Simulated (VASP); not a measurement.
# SrZn2Ge2: electronic free energy of the static lattice less the lowest against volume, fitted and tested on a withheld row

System: SrZn2Ge2, 1 Sr, 2 Zn and 2 Ge in the cell, space group I4/mmm. From the study “SrZn2Ge2 with r2SCAN + rVV10: from relaxation to properties”.

Method: r2SCAN with rVV10; plane waves and PAW (Sr_sv, Zn, Ge_d) (VASP 6.6.1). Settings shared by all rows: PAW datasets (Sr_sv, Zn, Ge_d), PAW release PBE 64, 5×5×5 k-mesh, ENCUT 410 eV, ISMEAR 1, SIGMA 0.2 eV. Spin-orbit coupling is left out; it would split some degenerate bands. The k-sampling is coarse for a metal, so the Fermi level, pressures and the shape of the cell carry errors. No search among competing phases was made, and a listed structure need not be the one stable at ambient conditions. All values are for a static lattice at zero temperature.

Each row is one run; the cell is scaled evenly and the fractional positions agree within 0.0002.

The table, with one value held back:

| volume (Å³/atom) | electronic free energy of the static lattice less the lowest (meV/atom) |
| --- | --- |
| 18.683 | 20.68 |
| 19.081 | 9.77 |
| 19.478 | 2.83 |
| 19.876 | 0.00 |
| 20.273 | ? |
| 20.671 | 4.27 |
| 21.068 | 10.38 |

Q: Choose a law, fit it, and give the withheld electronic free energy of the static lattice less the lowest (volume = 20.273 Å³/atom).

**Law.** Energy against volume follows the Birch–Murnaghan form, which is a polynomial in the Eulerian strain: third order, a cubic in t = (V/19.876)^(−2/3) − 1. In symbols, E = c0 + c1 t + c2 t² + c3 t³, with electronic free energy of the static lattice less the lowest in meV/atom.

**Fit.** Least squares on 6 rows gives c0 = 0.049364, c1 = 81.3318, c2 = 9493.56 and c3 = 5382.12.

| volume (Å³/atom) | t | computed | fit | computed − fit |
| --- | --- | --- | --- | --- |
| 18.683 | 0.042129 | 20.68 | 20.728 | -0.048 |
| 19.081 | 0.027587 | 9.77 | 9.631 | 0.139 |
| 19.478 | 0.013576 | 2.83 | 2.917 | -0.087 |
| 19.876 | 0 | 0.00 | 0.049 | -0.049 |
| 20.671 | -0.025807 | 4.27 | 4.181 | 0.089 |
| 21.068 | -0.038084 | 10.38 | 10.424 | -0.044 |

The slope vanishes at t = -0.004299, so the minimum lies at V = 19.876 × (1 + t)^(−3/2) = 20 Å³/atom. There B = V d²E/dV² = (4/9)(1 + t)² (d²E/dt²) / V = 66.5 GPa.

Shape and fractional positions are held, so this modulus can lie above that of a cell free to relax.

**Prediction.** At volume = 20.273 Å³/atom, t = -0.013098, so the law predicts 0.601 meV/atom. The computed value is 0.58 meV/atom, 0.021 below the prediction. The row lies between fitted rows, so this is an interpolation. The miss is smaller than the rms residual of the fit, 0.083.

Measured cost of this study's runs, whether or not they are used above (VASP, SCF, r2SCAN+rVV10, SrZn2Ge2, 5 atoms, k-mesh 5×5×5, cutoff 410 eV): 7 runs, 59 to 67 s each, on 4 MPI ranks of AMD EPYC 9R45 (Zen 5), shared host.

[Hosts, paths, dates, database ids (printed as entryN), source tags and the programs' standing remarks are cut or masked in the printed files.]

[A measured line is paired with the nearest computed mode of its activity, which favours agreement.]

[In band tables of VASP the shares of atoms and orbitals are scaled to a sum of 1 inside the atoms' spheres.]
